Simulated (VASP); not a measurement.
# NbRu (Pm-3m) in VASP: further runs

Runs on NbRu. Level: PBEsol. Tasks: single point.

Program: VASP 6.6.1. These are calculated values, not measurements. Logs are shortened: lines on timing, memory, paths and dates and some standing lists are left out, and cuts for length are marked.

## (1) The cell of the first run

The structure is cubic, space group Pm-3m (No. 221). The conventional cell has a = 3.163 Å, b = 3.163 Å, c = 3.163 Å, α = 90.00°, β = 90.00°, γ = 90.00°. Nb (site symmetry m-3m) has 8 Ru at 2.74 Å and 6 Nb at 3.16 Å within 3.6 Å. Ru (site symmetry m-3m) has 8 Nb at 2.74 Å and 6 Ru at 3.16 Å within 3.6 Å.

## (2) Single point, PBEsol

File INCAR:

```
SYSTEM = NbRu
PREC     = Accurate       ! precision mode
ENCUT    = 520            ! plane-wave cutoff, eV
EDIFF    = 1E-7           ! SCF threshold, eV
ISMEAR   = 1              ! smearing method
SIGMA    = 0.05           ! smearing width, eV
LREAL    = .FALSE.        ! projectors in reciprocal space
LASPH    = .TRUE.         ! aspherical terms in the spheres
NELM     = 60             ! most SCF steps
ALGO     = Normal         ! electronic algorithm
ISIF     = 2              ! what is computed and relaxed
LWAVE    = .FALSE.        ! write WAVECAR
LCHARG   = .TRUE.         ! write CHGCAR
GGA      = PS             ! functional
LELF     = .TRUE.         ! ELF
LVHAR    = .TRUE.       
NBANDS   = 20             ! bands
```

File KPOINTS:

```
Automatic mesh
0
G
  9 9 9
  0 0 0
```

File POSCAR:

```
NbRu
1.0
    3.1626302286      0.0000000000      0.0000000000
    0.0000000000      3.1626302286      0.0000000000
    0.0000000000      0.0000000000      3.1626302286
Nb Ru
1 1
Direct
    0.0000000000      0.0000000000      0.0000000000
    0.5000000000      0.5000000000      0.5000000000
```

Potentials or basis: VASP PAW PBE potentials, release 64 (Nb_sv, Ru_pv).

Started as:

```
cat potpaw_PBE.64/Nb_sv/POTCAR potpaw_PBE.64/Ru_pv/POTCAR > POTCAR
mpirun -np 1 vasp_std > vasp.out
```

OUTCAR:

```text
SYSTEM = NbRu
   PREC = Accurate
   ENCUT = 520
   EDIFF = 1E-7
   ISMEAR = 1
   LREAL = .FALSE.
   LASPH = .TRUE.
   NELM = 60
   ISIF = 2
   GGA = PS

 ion  position               nearest neighbor table
   1  0.000  0.000  0.000-   2 2.74   2 2.74   2 2.74   2 2.74   2 2.74   2 2.74   2 2.74   2 2.74

   2  0.500  0.500  0.500-   1 2.74   1 2.74   1 2.74   1 2.74   1 2.74   1 2.74   1 2.74   1 2.74

  LATTYP: Found a simple cubic cell.
 ALAT       =     3.1626302286

  Lattice vectors:

 A1 = (   3.1626302286,   0.0000000000,   0.0000000000)
 A2 = (   0.0000000000,   3.1626302286,   0.0000000000)
 A3 = (   0.0000000000,   0.0000000000,   3.1626302286)

Analysis of symmetry for initial positions (statically):
=====================================================================
 Subroutine PRICEL returns:
 Original cell was already a primitive cell.

 Routine SETGRP: Setting up the symmetry group for a
 simple cubic supercell.

 Subroutine GETGRP returns: Found 48 space group operations
 (whereof 48 operations were pure point group operations)
 out of a pool of 48 trial point group operations.

The static configuration has the point symmetry O_h .

Analysis of symmetry for dynamics (positions and initial velocities):
=====================================================================
 Subroutine PRICEL returns:
 Original cell was already a primitive cell.

 Routine SETGRP: Setting up the symmetry group for a
 simple cubic supercell.

 Subroutine GETGRP returns: Found 48 space group operations
 (whereof 48 operations were pure point group operations)
 out of a pool of 48 trial point group operations.

The dynamic configuration has the point symmetry O_h .

 Subroutine INISYM returns: Found 48 space group operations
 (whereof 48 operations are pure point group operations),
 and found     1 'primitive' translations

----------------------------------------------------------------------------------------

                                     Primitive cell

  volume of cell :      31.6334

  direct lattice vectors                    reciprocal lattice vectors
     3.162630229  0.000000000  0.000000000     0.316192513  0.000000000  0.000000000
     0.000000000  3.162630229  0.000000000     0.000000000  0.316192513  0.000000000
     0.000000000  0.000000000  3.162630229     0.000000000  0.000000000  0.316192513

  length of vectors
     3.162630229  3.162630229  3.162630229     0.316192513  0.316192513  0.316192513

  position of ions in fractional coordinates (direct lattice)
     0.000000000  0.000000000  0.000000000
     0.500000000  0.500000000  0.500000000

  ion indices of the primitive-cell ions
   primitive index   ion index
                 1           1
                 2           2

----------------------------------------------------------------------------------------

 KPOINTS: Automatic mesh

Automatic generation of k-mesh.
 Grid dimensions read from file:
 generate k-points for:    9    9    9

 Generating k-lattice:

  Cartesian coordinates                     Fractional coordinates (reciprocal lattice)
     0.035132501  0.000000000  0.000000000     0.111111111  0.000000000  0.000000000
     0.000000000  0.035132501  0.000000000     0.000000000  0.111111111  0.000000000
     0.000000000  0.000000000  0.035132501     0.000000000  0.000000000  0.111111111

  Length of vectors
     0.035132501  0.035132501  0.035132501

  Shift w.r.t. Gamma in fractional coordinates (k-lattice)
     0.000000000  0.000000000  0.000000000

 Subroutine IBZKPT returns following result:
 ===========================================

 Found     35 irreducible k-points:

 Following reciprocal coordinates:
            Coordinates               Weight
  0.000000  0.000000  0.000000      1.000000
  0.111111  0.000000  0.000000      6.000000
  0.222222  0.000000  0.000000      6.000000
  0.333333  0.000000  0.000000      6.000000
  0.444444  0.000000  0.000000      6.000000
  0.111111  0.111111  0.000000     12.000000
[... 16 lines left out ...]
  0.333333  0.333333  0.111111     24.000000
  0.444444  0.333333  0.111111     48.000000
 [... further k-points ...]
   k-points           NKPTS =     35   k-points in BZ     NKDIM =     35   number of bands    NBANDS=     20
   number of dos      NEDOS =    301   number of ions     NIONS =      2
   total plane-waves  NPLWV =  13824
   dimension x,y,z NGX =    24 NGY =   24 NGZ =   24
   dimension x,y,z NGXF=    48 NGYF=   48 NGZF=   48
   ions per type =               1   1
   NGX,Y,Z   is equivalent  to a cutoff of  12.62, 12.62, 12.62 a.u.
   NGXF,Y,Z  is equivalent  to a cutoff of  25.23, 25.23, 25.23 a.u.
 SYSTEM =  NbRu
   PREC   = accura    normal or accurate (medium, high low for compatibility)
   ISTART =      0    job   : 0-new  1-cont  2-samecut
   ICHARG =      2    charge: 1-file 2-atom 10-const
   ISPIN  =      1    spin polarized calculation?
   LNONCOLLINEAR =      F non collinear calculations
   LSORBIT =      F    spin-orbit coupling
   LASPH  =      T    aspherical Exc in radial PAW
   ENCUT  =  520.0 eV  38.22 Ry    6.18 a.u.   5.88  5.88  5.88*2*pi/ulx,y,z
   NELM   =     60;   NELMIN=  2; NELMDL= -5     # of ELM steps
   EDIFF  = 0.1E-06   stopping-criterion for ELM
   LREAL  =      F    real-space projection
   EDIFFG = 0.1E-05   stopping-criterion for IOM
   NSW    =      0    number of steps for IOM
   IBRION =     -1    ionic relax: 0-MD 1-quasi-New 2-CG
   NFREE  =      0    steps in history (QN), initial steepest desc. (CG)
   ISIF   =      2    stress and relaxation
   ISYM   =      2    0-nonsym 1-usesym 2-fastsym
   POTIM  = 0.5000    time-step for ionic-motion
   TEBEG  =    0.0;   TEEND  =   0.0 temperature during run
   PSTRESS=    0.0 pullay stress
   NELECT =      27.0000    total number of electrons
   NUPDOWN=      -1.0000    fix difference up-down
   EMIN   =  10.00;   EMAX   =-10.00  energy-range for DOS
   EFERMI =   0.00;   METHOD = LEGACY
   ISMEAR =     1;   SIGMA  =   0.05  broadening in eV -4-tet -1-fermi 0-gaus
   EFERMI_NEDOS =   21; number of points for ismear=-14 and -15
   IALGO  =     38    algorithm
   IMIX   =      4    mixing-type and parameters
     AMIX     =   0.40;   BMIX     =  1.00
     AMIX_MAG =   1.60;   BMIX_MAG =  1.00
  volume/ion in A,a.u.               =      15.82       106.74
  Fermi-wavevector in a.u.,A,eV,Ry     =   1.552915  2.934584 32.811059  2.411545
  Thomas-Fermi vector in A             =   2.657221
   LORBIT       =      0    0 simple, 1 ext, 2 COOP (PROOUT), +10 PAW based schemes
   GGA     = PS    functional components
   LHFCALC =     F    Hartree Fock is set to
   AEXX    =    0.0000 exact exchange contribution
   IVDW    =     0    specifies the selected vdW correction
   LEPSILON=     F    determine dielectric tensor
   LRPA    =     F    only Hartree local field effects (RPA)
 non-spin polarized calculation
 Methfessel and Paxton  Order N= 1 SIGMA  =   0.05
  energy-cutoff  :      520.00
  volume of cell :       31.63
 maximum number of plane-waves:       870
 NGX is ok and might be reduce to    24
   NGX = 11   NGY = 11   NGZ = 11

 number of electron      26.9999994 magnetization

 Free energy of the ion-electron system (eV)
  ---------------------------------------------------
  ext. energy  EPLUGINS =         0.00000000
  ---------------------------------------------------
  free energy    TOTEN  =       -21.40783276 eV

  energy without entropy =      -21.40793168  energy(sigma->0) =      -21.40786573

 E-fermi :  12.5559     XC(G=0): -13.3465

 val. band max:       12.5535655651   @ k =   0.4444   0.1111   0.1111
 cond. band min:      12.5785932242   @ k =   0.4444   0.3333   0.0000
 fundamental gap:      0.0250276591
 Fermi energy:        12.5558749717

 k-point     1 :       0.0000    0.0000    0.0000
  band No.  band energies     occupation
      1     -42.9600      2.00000
      2     -30.5536      2.00000
      3     -30.5536      2.00000
      4     -30.5536      2.00000
      5     -18.8423      2.00000
      6     -18.8423      2.00000
[... 12 lines left out ...]
     19      20.9215      0.00000
     20      20.9215      0.00000

 k-point     2 :       0.1111    0.0000    0.0000
  band No.  band energies     occupation
      1     -42.9567      2.00000
      2     -30.5644      2.00000
      3     -30.5517      2.00000
      4     -30.5517      2.00000
      5     -18.8932      2.00000
      6     -18.8416      2.00000
[... 12 lines left out ...]
     19      20.1615      0.00000
     20      21.8867      0.00000

 k-point     3 :       0.2222    0.0000    0.0000
  band No.  band energies     occupation
      1     -42.9485      2.00000
      2     -30.5915      2.00000
      3     -30.5470      2.00000
      4     -30.5470      2.00000
      5     -19.0203      2.00000
      6     -18.8399      2.00000
[... 12 lines left out ...]
     19      18.5812      0.00000
     20      22.8179      0.00000

 k-point     4 :       0.3333    0.0000    0.0000
  band No.  band energies     occupation
      1     -42.9392      2.00000
      2     -30.6220      2.00000
      3     -30.5416      2.00000
      4     -30.5416      2.00000
      5     -19.1619      2.00000
      6     -18.8380      2.00000
[... 12 lines left out ...]
     19      17.2257      0.00000
     20      22.8177      0.00000

 k-point     5 :       0.4444    0.0000    0.0000
  band No.  band energies     occupation
      1     -42.9330      2.00000
      2     -30.6419      2.00000
      3     -30.5381      2.00000
      4     -30.5381      2.00000
      5     -19.2527      2.00000
      6     -18.8368      2.00000
[... 12 lines left out ...]
     19      16.7584      0.00000
     20      22.8174      0.00000
[... 353 lines left out ...]
      6     -18.9811      2.00000
[... 12 lines left out ...]
     19      19.0651      0.00000
     20      22.9786      0.00000

 k-point    22 :       0.4444    0.2222    0.1111
  band No.  band energies     occupation
      1     -42.9139      2.00000
      2     -30.6483      2.00000
      3     -30.5873      2.00000
      4     -30.5474      2.00000
      5     -19.2058      2.00000
      6     -18.9738      2.00000
[... 12 lines left out ...]
     19      17.4689      0.00000
     20      22.8335      0.00000

 k-point    23 :       0.3333    0.3333    0.1111
  band No.  band energies     occupation
      1     -42.9093      2.00000
      2     -30.6317      2.00000
      3     -30.6219      2.00000
      4     -30.5461      2.00000
      5     -19.1147      2.00000
      6     -19.0873      2.00000
[... 12 lines left out ...]
     19      18.9493      0.00000
     20      22.5277      0.00000

 k-point    24 :       0.4444    0.3333    0.1111
  band No.  band energies     occupation
      1     -42.9016      2.00000
      2     -30.6521      2.00000
      3     -30.6279      2.00000
      4     -30.5433      2.00000
      5     -19.1773      2.00000
      6     -19.0859      2.00000
[... 12 lines left out ...]
     19      17.7569      0.00000
     20      23.0806      0.00000

 [... further k-points ...]
[... 5 lines left out ...]
  --------------------------------------------------------------------------------------
  -------------------------------------------------------------------------------------
  Total       -1.1617718     -1.1617718     -1.1617718      0.0000000     -0.0000000     -0.0000000
  in kB      -58.8418283    -58.8418283    -58.8418283      0.0000000     -0.0000000     -0.0000000
  external PRESSURE =     -58.8418283 kB  Pullay stress =       0.0000000 kB

 VOLUME and BASIS-vectors are now :
 -----------------------------------------------------------------------------
  energy-cutoff  :      520.00
  volume of cell :       31.63
      direct lattice vectors                 reciprocal lattice vectors
     3.162630229  0.000000000  0.000000000     0.316192513  0.000000000  0.000000000
     0.000000000  3.162630229  0.000000000     0.000000000  0.316192513  0.000000000
     0.000000000  0.000000000  3.162630229     0.000000000  0.000000000  0.316192513

 POSITION                                       TOTAL-FORCE (eV/Angst)
 -----------------------------------------------------------------------------------
      0.00000      0.00000      0.00000         0.000000      0.000000      0.000000
      1.58132      1.58132      1.58132         0.000000      0.000000      0.000000
 -----------------------------------------------------------------------------------
    total drift:                                0.000000      0.000000     -0.000000

  FREE ENERGIE OF THE ION-ELECTRON SYSTEM (eV)
  ---------------------------------------------------
  free  energy   TOTEN  =       -21.4078327572 eV

  energy  without entropy=      -21.4079316774  energy(sigma->0) =      -21.40786573
```

Run time: 7.6 s. Hardware: 1 thread of Intel Xeon 6975P-C (Granite Rapids), shared host; peak memory 0.15 GiB.

Results:

```yaml
Free_energy: -21.4078 eV
Pressure: -5.9 GPa
```

Levels at points of the mesh, in eV from the Fermi level:
```
           k point  band 10  band 11  band 12  band 13  band 14  band 15  band 16  band 17
(0.00, 0.00, 0.00)    -5.85    -2.36    -2.36    -2.36     0.80     0.80     3.44     3.44
```

Caveat: the PAW data sets were made with another functional, which shifts forces and pressure a little.

## (3) Single point, PBEsol

This run uses another cell than the first one, of 16.14 Å³/atom, 1.020 times its volume.

File INCAR:

```
ALGO = Normal
EDIFF = 1E-6
ENCUT = 520
GGA = PS
ISIF = 2
ISMEAR = 1
LASPH = True
LCHARG = True
LELF = True
LREAL = False
LVHAR = True
LWAVE = False
NBANDS = 20
NELM = 60
PREC = Accurate
SIGMA = 0.05
```

File KPOINTS:

```
k-points
0
Gamma
  9 9 9
```

File POSCAR:

```
NbRu
1.0
    3.1840000000      0.0000000000      0.0000000000
    0.0000000000      3.1840000000      0.0000000000
    0.0000000000      0.0000000000      3.1840000000
Nb Ru
1 1
Direct
    0.0000000000      0.0000000000      0.0000000000
    0.5000000000      0.5000000000      0.5000000000
```

Potentials or basis: VASP PAW PBE potentials, release 64 (Nb_sv, Ru_pv).

Started as:

```
cat potpaw_PBE.64/Nb_sv/POTCAR potpaw_PBE.64/Ru_pv/POTCAR > POTCAR
mpirun -np 1 vasp_std > vasp.out
```

It took 6.8 s on 1 thread of Intel Xeon 6975P-C (Granite Rapids), shared host; peak memory 0.15 GiB.

The run converged. Its results:

```yaml
Free_energy: -21.3755 eV
Pressure: -10.4 GPa
```

Levels at points of the mesh, in eV from the Fermi level:
```tsv
k point	band 11	band 12	band 13	band 14	band 15	band 16
(0.00, 0.00, 0.00)	-2.30	-2.30	-2.30	0.79	0.79	3.35
```

Caveat: the PAW data sets were made with another functional, which shifts forces and pressure a little.

## (4) Single point, PBEsol

This run uses another cell than the first one, of 16.46 Å³/atom, 1.041 times its volume.

File INCAR:

```
SYSTEM = NbRu
  PREC = Accurate
  ENCUT = 520
  EDIFF = 1E-7
  ISMEAR = 1
  SIGMA = 0.05
  LREAL = .False.
  LASPH = .True.
  NELM = 100
  ALGO = Normal
  ISIF = 2
  LWAVE = .False.
  LCHARG = .False.
  GGA = PS
  NBANDS = 20
```

File KPOINTS:

```
Automatic mesh
0
Gamma
  9 9 9
  0 0 0
```

File POSCAR:

```
NbRu
1.0
    3.2050867072      0.0000000000      0.0000000000
    0.0000000000      3.2050867072      0.0000000000
    0.0000000000      0.0000000000      3.2050867072
Nb Ru
1 1
Direct
    0.0000000000      0.0000000000      0.0000000000
    0.5000000000      0.5000000000      0.5000000000
```

Started as:

```
cat potpaw_PBE.64/Nb_sv/POTCAR potpaw_PBE.64/Ru_pv/POTCAR > POTCAR
mpirun -np 1 vasp_std > vasp.out
```

Run time: 7.6 s. Hardware: 1 thread of Intel Xeon 6975P-C (Granite Rapids), shared host; peak memory 0.15 GiB.

It converged, with:

```
Free energy : -21.3261 eV
Pressure    : -14.3 GPa
```

Levels at points of the mesh, in eV from the Fermi level:
| k point | band 11 | band 12 | band 13 | band 14 | band 15 | band 16 |
| --- | --- | --- | --- | --- | --- | --- |
| (0.00, 0.00, 0.00) | -2.24 | -2.24 | -2.24 | 0.77 | 0.77 | 3.25 |

Caveat: the PAW data sets were made with another functional, which shifts forces and pressure a little.

## (5) The runs side by side

| cell | gap on the mesh (eV) | pressure (GPa) |
| --- | --- | --- |
| a = 3.163 Å, 2 atoms | none | -5.9 |
| a = 3.184 Å, 2 atoms | none | -10.4 |
| a = 3.205 Å, 2 atoms | none | -14.3 |

Alike in all rows: task single point; level PBEsol; potentials or basis VASP PAW PBE potentials, release 64 (Nb_sv, Ru_pv); no spin polarisation; k mesh 9 × 9 × 9; cutoff (eV) 520; smearing methfessel-paxton 0.05 eV.

Caveats: the PAW data sets were made with another functional, which shifts forces and pressure a little.

Total energies depend on the potentials used, so only differences within one code and one set of settings carry meaning.
